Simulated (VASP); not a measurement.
# SrB6 with r2SCAN: from relaxation to properties, part 2 of 2

How well does r2SCAN reproduce what experiment finds for SrB6? The cell is relaxed first, and properties follow on it. The start is a computed cell from the Materials Project.

VASP 6.6.1, plane waves and PAW; the level of theory is named at each step.

So far. Step 5 (Density of states (r2SCAN)): The finer mesh and the other smearing move the Fermi level by -0.07 eV from the 5×5×5 run, one measure of the sampling error in the zero of the bands above. Of the states within 0.3 eV of the Fermi level, the largest shares in the PAW spheres are B p 52 %. The rest lies in smaller channels or between the spheres. The relaxed cell has a = 4.193 Å (conventional setting).

### 8. Bands along the symmetry lines (r2SCAN + SOC)

This step: r2SCAN, spin-orbit coupling; plane waves and PAW (Sr_sv, B) (VASP 6.6.1).

Levels along the symmetry lines show where the bands peak and cross; KPOINTS_OPT computes them in the converged potential. Spin-orbit coupling needs spinors and the noncollinear program, where each band holds one electron.

Contents of INCAR:

```
SYSTEM = SrB6
PREC = Accurate
ENCUT = 420
EDIFF = 1E-06
NELM = 100
ISMEAR = 0
SIGMA = 0.05
LREAL = .FALSE.
ALGO = Normal
METAGGA = R2SCAN
LASPH = .TRUE.
LNONCOLLINEAR = .TRUE.
MAGMOM = 0 0 0 0 0 0 0 0 0 0 0 0 0 0 0 0 0 0 0 0 0
NBANDS = 42
GGA_COMPAT = .FALSE.
LSORBIT = .TRUE.
LORBIT = 11
LWAVE = .FALSE.
LCHARG = .FALSE.
KPAR = 4
```

Contents of POSCAR:

```
SrB6
1.0
    4.1934179707      0.0000000000      0.0000000000
    0.0000000000      4.1934179707      0.0000000000
    0.0000000000      0.0000000000      4.1934179707
Sr B
1 6
Direct
    0.0000000000      0.0000000000      0.0000000000
    0.2035640068      0.5000000000      0.5000000000
    0.5000000000      0.5000000000      0.7964359932
    0.5000000000      0.5000000000      0.2035640068
    0.5000000000      0.2035640068      0.5000000000
    0.5000000000      0.7964359932      0.5000000000
    0.7964359932      0.5000000000      0.5000000000
```

Contents of KPOINTS:

```
Automatic mesh
0
Gamma
4 4 4
0 0 0
```

Contents of KPOINTS_OPT:

```
Line mode
12
Line-mode
Reciprocal
  0.00000000   0.00000000   0.00000000 GAMMA
  0.00000000   0.50000000   0.00000000 X

  0.00000000   0.50000000   0.00000000 X
  0.50000000   0.50000000   0.00000000 M

  0.50000000   0.50000000   0.00000000 M
  0.00000000   0.00000000   0.00000000 GAMMA

  0.00000000   0.00000000   0.00000000 GAMMA
  0.50000000   0.50000000   0.50000000 R

  0.50000000   0.50000000   0.50000000 R
  0.00000000   0.50000000   0.00000000 X

  0.50000000   0.50000000   0.00000000 M
  0.50000000   0.50000000   0.50000000 R
```

The projector-augmented-wave data sets are Sr_sv and B (PBE family, release 64).

Command:

```
$ mpirun -np 4 vasp_ncl
```

Elapsed: 2.6 min, on 4 MPI ranks of Intel Xeon Platinum 8488C (Sapphire Rapids), shared host; peak memory 1.2 GiB; 10 min of CPU time.

Numbers from this step:

- SCF cycles: 15
- bands: 42
- free energy (TOTEN): -62.8685 eV
- energy at zero smearing: -62.8672 eV
- Fermi energy: 4.442 eV
- pressure: -0.1826 GPa

On-site spin-orbit energy by atom:

| atom | on-site spin-orbit energy (eV) |
| --- | --- |
| Sr1 | -0.161 |
| B2 | 0.000 |
| B3 | 0.000 |
| B4 | 0.000 |
| B5 | 0.000 |
| B6 | 0.000 |
| B7 | 0.000 |

The electronic bands at the labelled points (eV, zero at the Fermi level; # counts the bands kept):

| point | #13 | #14 | #15 | #16 | #17 | #18 | #19 | #20 |
| --- | --- | --- | --- | --- | --- | --- | --- | --- |
| Γ | -0.38 | -0.38 | -0.38 | -0.38 | -0.37 | -0.37 | 2.93 | 2.93 |
| 0.45 of the way | -1.40 | -1.40 | -1.39 | -1.39 | -0.23 | -0.23 | 1.20 | 1.20 |
| X | -2.28 | -2.28 | -1.80 | -1.80 | -0.01 | -0.01 | 0.01 | 0.01 |
| 0.45 of the way | -2.54 | -2.54 | -1.63 | -1.63 | -1.42 | -1.42 | 1.41 | 1.41 |
| M | -2.83 | -2.83 | -1.48 | -1.48 | -1.48 | -1.48 | 3.56 | 3.56 |
| 0.45 of the way | -2.89 | -2.89 | -2.10 | -2.10 | -1.33 | -1.33 | 2.47 | 2.47 |
| Γ | -0.38 | -0.38 | -0.38 | -0.38 | -0.37 | -0.37 | 2.93 | 2.93 |
| 0.55 of the way | -2.59 | -2.59 | -2.59 | -2.59 | -2.37 | -2.37 | 4.21 | 4.21 |
| R | -1.08 | -1.08 | -1.08 | -1.08 | -1.08 | -1.08 | 5.47 | 5.47 |
| 0.45 of the way | -2.51 | -2.51 | -2.36 | -2.36 | -1.29 | -1.29 | 3.64 | 3.64 |
| X | -2.28 | -2.28 | -1.80 | -1.80 | -0.01 | -0.01 | 0.01 | 0.01 |
| jump to M | -2.83 | -2.83 | -1.48 | -1.48 | -1.48 | -1.48 | 3.56 | 3.56 |
| 0.45 of the way | -3.20 | -3.20 | -1.21 | -1.21 | -1.21 | -1.21 | 4.85 | 4.85 |
| R | -1.08 | -1.08 | -1.08 | -1.08 | -1.08 | -1.08 | 5.47 | 5.47 |

Of the projections kept (Sr, B), the largest for each band there; the rest of the weight can lie on other orbitals:

| point | #13 | #14 | #15 | #16 | #17 | #18 | #19 | #20 |
| --- | --- | --- | --- | --- | --- | --- | --- | --- |
| Γ | B 0.93 | B 0.93 | B 0.93 | B 0.93 | B 0.93 | B 0.93 | B 1.00 | B 1.00 |
| X | B 0.96 | B 0.96 | B 0.99 | B 0.99 | B 1.00 | B 1.00 | B 0.58 | B 0.58 |
| M | B 0.91 | B 0.91 | B 1.00 | B 1.00 | B 1.00 | B 1.00 | B 0.89 | B 0.89 |
| Γ | B 0.93 | B 0.93 | B 0.93 | B 0.93 | B 0.93 | B 0.93 | B 1.00 | B 1.00 |
| R | B 1.00 | B 1.00 | B 1.00 | B 1.00 | B 1.00 | B 1.00 | B 1.00 | B 1.00 |
| X | B 0.96 | B 0.96 | B 0.99 | B 0.99 | B 1.00 | B 1.00 | B 0.58 | B 0.58 |

Force by atom:

| atom | x (eV/Å) | y (eV/Å) | z (eV/Å) | size |
| --- | --- | --- | --- | --- |
| Sr1 | 0.0000 | 0.0000 | 0.0000 | 0.0000 |
| B2 | -0.0716 | 0.0000 | 0.0000 | 0.0716 |
| B3 | 0.0000 | 0.0000 | 0.0716 | 0.0716 |
| B4 | 0.0000 | 0.0000 | -0.0716 | 0.0716 |
| B5 | 0.0000 | -0.0716 | 0.0000 | 0.0716 |
| B6 | 0.0000 | 0.0716 | 0.0000 | 0.0716 |
| B7 | 0.0716 | 0.0000 | 0.0000 | 0.0716 |

At the points sampled the bands stay 0.02 eV apart, which the smearing bridges, so the run fills both edges in part.

### 9. A semilocal run for the hybrid's start

This step: r2SCAN; plane waves and PAW (Sr_sv, B) (VASP 6.6.1).

A hybrid converges badly from random orbitals, so a cheap semilocal run writes a WAVECAR on the same mesh first.

Contents of INCAR:

```
SYSTEM = SrB6
PREC = Accurate
ENCUT = 420
EDIFF = 1E-05
NELM = 100
ISMEAR = 0
SIGMA = 0.05
LREAL = .FALSE.
ALGO = Normal
METAGGA = R2SCAN
LASPH = .TRUE.
NBANDS = 21
LORBIT = 11
LWAVE = .TRUE.
LCHARG = .FALSE.
KPAR = 2
NCORE = 2
```

POSCAR is that of step 8.

Contents of KPOINTS:

```
Automatic mesh
0
Gamma
3 3 3
0 0 0
```

Command:

```
$ mpirun -np 4 vasp_std
```

Wall time 6.8 s (4 MPI ranks); peak memory 0.53 GiB; 22 s of CPU time.

This step gave:

- SCF cycles: 12
- bands: 21
- irreducible k-points: 4
- free energy (TOTEN): -62.7040 eV
- Fermi energy: 4.651 eV
- pressure: 0.2144 GPa

Force by atom:

| atom | x (eV/Å) | y (eV/Å) | z (eV/Å) | size |
| --- | --- | --- | --- | --- |
| Sr1 | 0.000 | 0.000 | 0.000 | 0.000 |
| B2 | 0.281 | 0.000 | 0.000 | 0.281 |
| B3 | 0.000 | 0.000 | -0.281 | 0.281 |
| B4 | 0.000 | 0.000 | 0.281 | 0.281 |
| B5 | 0.000 | 0.281 | 0.000 | 0.281 |
| B6 | 0.000 | -0.281 | 0.000 | 0.281 |
| B7 | -0.281 | 0.000 | 0.000 | 0.281 |

The run ends at a pressure of 0.21 GPa, with forces up to 0.28 eV/Å.

### 10. Band structure (HSE06)

This step: HSE06; plane waves and PAW (Sr_sv, B) (VASP 6.6.1).

HSE06 mixes in a quarter of exact exchange at short range, at far higher cost; in semiconductors this cures much of the gap error, while metals seldom gain.

Contents of INCAR:

```
SYSTEM = SrB6
PREC = Accurate
ENCUT = 420
EDIFF = 1E-06
NELM = 100
ISMEAR = 0
SIGMA = 0.05
LREAL = .FALSE.
ALGO = Normal
LHFCALC = .TRUE.
AEXX = 0.25
GGA = PE
HFSCREEN = 0.2
LASPH = .TRUE.
NBANDS = 21
PRECFOCK = Fast
LORBIT = 11
LWAVE = .FALSE.
LCHARG = .FALSE.
KPAR = 2
```

POSCAR is that of step 9.

KPOINTS is that of step 9.

Edit KPOINTS_OPT of step 8 so:

```diff
@@ -1,3 +1,3 @@
 Line mode
-12
+6
 Line-mode
```

The WAVECAR or CHGCAR of an earlier step is read.

Command:

```
$ mpirun -np 4 vasp_std
```

Run time: 66 s. Hardware: 4 MPI ranks; peak memory 0.97 GiB.

The k-mesh is coarse for exact exchange; levels may shift by about 0.1 eV on a finer one.

This step gave:

```
SCF cycles                        : 8
bands                             : 22
free energy (TOTEN)               : -49.37 eV
Fermi energy                      : 4.229 eV
metallic                          : no
least gap on mesh and path        : 0.4625 eV
least direct gap on mesh and path : 0.4625 eV
valence top at k                  : 0, 0.5, 0
conduction bottom at k            : 0, 0.5, 0
least direct gap at k             : 0, 0.5, 0
```

The electronic bands at the labelled points (eV, zero at the valence-band top; v1 is the highest filled band, c1 the lowest empty one):

| point | v4 | v3 | v2 | v1 | c1 | c2 | c3 | c4 |
| --- | --- | --- | --- | --- | --- | --- | --- | --- |
| Γ | -6.01 | -0.39 | -0.39 | -0.39 | 3.57 | 3.57 | 3.57 | 4.93 |
| 0.40 of the way | -4.30 | -1.25 | -1.25 | -0.27 | 1.94 | 4.44 | 4.44 | 5.31 |
| X | -2.37 | -2.37 | -2.01 | 0.00 | 0.46 | 4.40 | 4.40 | 5.32 |
| 0.40 of the way | -3.57 | -2.58 | -1.85 | -1.21 | 1.64 | 4.26 | 5.99 | 6.22 |
| M | -2.95 | -2.95 | -1.68 | -1.68 | 4.14 | 4.14 | 6.15 | 6.25 |
| 0.40 of the way | -3.10 | -2.83 | -2.34 | -1.61 | 3.04 | 3.23 | 6.16 | 6.50 |
| Γ | -6.01 | -0.39 | -0.39 | -0.39 | 3.57 | 3.57 | 3.57 | 4.93 |
| 0.40 of the way | -3.89 | -2.36 | -2.36 | -1.69 | 3.97 | 3.97 | 4.54 | 6.34 |
| R | -4.20 | -1.26 | -1.26 | -1.26 | 6.17 | 6.26 | 7.80 | 7.80 |
| 0.60 of the way | -3.60 | -3.37 | -1.92 | -1.64 | 2.78 | 5.05 | 6.00 | 6.20 |
| X | -2.37 | -2.37 | -2.01 | 0.00 | 0.46 | 4.40 | 4.40 | 5.32 |
| jump to M | -2.95 | -2.95 | -1.68 | -1.68 | 4.14 | 4.14 | 6.15 | 6.25 |
| 0.40 of the way | -3.51 | -3.51 | -1.43 | -1.43 | 5.19 | 5.19 | 6.23 | 6.67 |
| R | -4.20 | -1.26 | -1.26 | -1.26 | 6.17 | 6.26 | 7.80 | 7.80 |

Of the projections kept (Sr, B), the largest for each band there; the rest of the weight can lie on other orbitals:

| point | v4 | v3 | v2 | v1 | c1 | c2 | c3 | c4 |
| --- | --- | --- | --- | --- | --- | --- | --- | --- |
| Γ | B 0.97 | B 0.93 | B 0.93 | B 0.93 | B 1.00 | B 1.00 | B 1.00 | Sr 0.75 |
| X | B 0.96 | B 0.96 | B 0.99 | B 1.00 | B 0.57 | B 0.64 | B 0.64 | B 0.60 |
| M | B 0.91 | B 0.91 | B 1.00 | B 1.00 | B 0.89 | B 0.89 | Sr 0.51 | Sr 0.87 |
| Γ | B 0.97 | B 0.93 | B 0.93 | B 0.93 | B 1.00 | B 1.00 | B 1.00 | Sr 0.75 |
| R | B 0.90 | B 1.00 | B 1.00 | B 1.00 | B 1.00 | Sr 1.00 | Sr 0.84 | Sr 0.84 |
| X | B 0.96 | B 0.96 | B 0.99 | B 1.00 | B 0.57 | B 0.64 | B 0.64 | B 0.60 |

Force by atom:

| atom | x (eV/Å) | y (eV/Å) | z (eV/Å) | size |
| --- | --- | --- | --- | --- |
| Sr1 | 0.000 | 0.000 | 0.000 | 0.000 |
| B2 | 0.381 | 0.000 | 0.000 | 0.381 |
| B3 | 0.000 | 0.000 | -0.381 | 0.381 |
| B4 | 0.000 | 0.000 | 0.381 | 0.381 |
| B5 | 0.000 | 0.381 | 0.000 | 0.381 |
| B6 | 0.000 | -0.381 | 0.000 | 0.381 |
| B7 | -0.381 | 0.000 | 0.000 | 0.381 |

The gap is 0.46 eV, direct at X.

### 11. Bands along the symmetry lines (TB-mBJ)

This step: TB-mBJ; plane waves and PAW (Sr_sv, B) (VASP 6.6.1).

The mesh alone shows little of the dispersion and can miss band extrema, so KPOINTS_OPT adds a path through the symmetry points after the self-consistent cycle. TB-mBJ is a local potential fitted to gaps: it costs far less than a hybrid but gives no energy.

Contents of INCAR:

```
SYSTEM = SrB6
PREC = Accurate
ENCUT = 420
EDIFF = 1E-06
NELM = 150
ISMEAR = 0
SIGMA = 0.05
LREAL = .FALSE.
ALGO = Normal
METAGGA = MBJ
LASPH = .TRUE.
NBANDS = 32
LORBIT = 11
LWAVE = .FALSE.
LCHARG = .FALSE.
KPAR = 4
```

POSCAR is that of step 10.

Contents of KPOINTS:

```
Automatic mesh
0
Gamma
5 5 5
0 0 0
```

Edit KPOINTS_OPT of step 10 so:

```diff
@@ -1,3 +1,3 @@
 Line mode
-6
+12
 Line-mode
```

Command:

```
$ mpirun -np 4 vasp_std
```

Run time: 30 s. Hardware: 4 MPI ranks; peak memory 0.71 GiB; 1.9 min of CPU time.

This functional is a potential without an energy, so its energies, forces and stress mean nothing and are not read.

Numbers from this step:

- SCF cycles: 43
- bands: 32
- irreducible k-points: 10
- Fermi energy: 4.538 eV
- least gap on mesh and path: 0.1998 eV
- least direct gap on mesh and path: 0.1998 eV

The electronic bands at the labelled points (eV, zero at the valence-band top; v1 is the highest filled band, c1 the lowest empty one):

| point | v4 | v3 | v2 | v1 | c1 | c2 | c3 | c4 |
| --- | --- | --- | --- | --- | --- | --- | --- | --- |
| Γ | -5.65 | -0.39 | -0.39 | -0.39 | 3.02 | 3.02 | 3.02 | 4.19 |
| 0.45 of the way | -3.80 | -1.31 | -1.31 | -0.23 | 1.31 | 3.85 | 3.85 | 4.64 |
| X | -2.14 | -2.14 | -2.04 | 0.00 | 0.20 | 3.59 | 3.59 | 4.70 |
| 0.45 of the way | -3.42 | -2.39 | -1.87 | -1.35 | 1.51 | 3.56 | 5.39 | 5.65 |
| M | -2.68 | -2.68 | -1.75 | -1.75 | 3.61 | 3.61 | 5.11 | 5.34 |
| 0.45 of the way | -3.05 | -2.88 | -1.99 | -1.26 | 2.46 | 2.65 | 5.11 | 5.18 |
| Γ | -5.65 | -0.39 | -0.39 | -0.39 | 3.02 | 3.02 | 3.02 | 4.19 |
| 0.55 of the way | -3.06 | -2.67 | -2.67 | -2.32 | 4.12 | 4.12 | 4.70 | 5.47 |
| R | -3.77 | -1.39 | -1.39 | -1.39 | 5.51 | 5.61 | 6.43 | 6.43 |
| 0.45 of the way | -3.36 | -2.71 | -2.33 | -1.57 | 3.62 | 4.74 | 5.31 | 5.81 |
| X | -2.14 | -2.14 | -2.04 | 0.00 | 0.20 | 3.59 | 3.59 | 4.70 |
| jump to M | -2.68 | -2.68 | -1.75 | -1.75 | 3.61 | 3.61 | 5.11 | 5.34 |
| 0.45 of the way | -3.27 | -3.27 | -1.50 | -1.50 | 4.78 | 4.78 | 5.25 | 5.79 |
| R | -3.77 | -1.39 | -1.39 | -1.39 | 5.51 | 5.61 | 6.43 | 6.43 |

Of the projections kept (Sr, B), the largest for each band there; the rest of the weight can lie on other orbitals:

| point | v4 | v3 | v2 | v1 | c1 | c2 | c3 | c4 |
| --- | --- | --- | --- | --- | --- | --- | --- | --- |
| Γ | B 0.97 | B 0.92 | B 0.92 | B 0.92 | B 1.00 | B 1.00 | B 1.00 | Sr 0.79 |
| X | B 0.97 | B 0.97 | B 0.99 | B 1.00 | B 0.55 | B 0.58 | B 0.58 | B 0.56 |
| M | B 0.90 | B 0.90 | B 1.00 | B 1.00 | B 0.90 | B 0.90 | Sr 0.59 | Sr 0.90 |
| Γ | B 0.97 | B 0.92 | B 0.92 | B 0.92 | B 1.00 | B 1.00 | B 1.00 | Sr 0.79 |
| R | B 0.91 | B 1.00 | B 1.00 | B 1.00 | B 1.00 | Sr 1.00 | Sr 0.86 | Sr 0.86 |
| X | B 0.97 | B 0.97 | B 0.99 | B 1.00 | B 0.55 | B 0.58 | B 0.58 | B 0.56 |

The gap moves by -0.26 eV against HSE06, which ran on another mesh.

### 12. Outcome

```yaml
relaxed_volume: 10.53 Å³/atom
relaxed_conventional_cell_a_b_c: 4.193, 4.193, 4.193 Å
space_group_after_relaxing_within_0p02_a: Pm-3m (No. 221)
band_gap: none; the bands touch or overlap by little
dos_at_the_fermi_level: 0 states/eV/cell
largest_field_gradient_vzz: -13.48 V/Å² on B2
band_gap_r2scan_soc: 0.02 eV, under the smearing
band_gap_hse06: 0.463 eV, direct
band_gap_tb_mbj: 0.200 eV, direct
```

**Reading.** With r2SCAN, SrB6 relaxes to 10.53 Å³/atom in space group Pm-3m (held by the symmetry of the run) and has valence and conduction bands that touch or overlap by little (a semimetal, or a small gap that this level closes) (HSE06 opens 0.463 eV) (TB-mBJ opens 0.200 eV). Band structure (r2SCAN): Of the bands kept, 1 crosses the Fermi level on this path. Bands along the symmetry lines (r2SCAN + SOC): Bands touch the Fermi level on this path without crossing it. Band structure (HSE06): On this path the gap is direct, 0.46 eV, with the valence top at X and the conduction bottom at X. Bands along the symmetry lines (TB-mBJ): On this path the gap is direct, 0.20 eV, with the valence top at X and the conduction bottom at X. The other levels ran on the cell relaxed with r2SCAN, and without spin-orbit coupling unless named. No search among competing phases was made, and a listed structure need not be the one stable at ambient conditions. All values are for a static lattice at zero temperature.

Calculation against experiment:

```
                 quantity  measured            HSE06           TB-mBJ
band gap (least gap) (eV)      1.15  0.46 (-0.69 eV)  0.20 (-0.95 eV)
```

Measured values from arxiv:cond-mat/0107429 (2001).

How well it matches: For the band gap, of the levels listed nearest comes HSE06 (-0.69 eV, a clear miss) and farthest TB-mBJ (-0.95 eV, a clear miss). Zero-point and thermal motion shift the measured gap.

[Lines on the potential files, build, host, timing and source positions are cut from VASP's logs without a mark.]

[Logs are printed without paths, hosts, clocks, repeated set-up lines and the standing remarks that a program may print on its own settings, such as how far it seeks lower states.]

[Hosts, paths, dates, database ids (printed as entryN), source tags and the programs' standing remarks are cut or masked in the printed files.]

[A measured line is paired with the nearest computed mode of its activity, which favours agreement.]

[In band tables of VASP the shares of atoms and orbitals are scaled to a sum of 1 inside the atoms' spheres.]
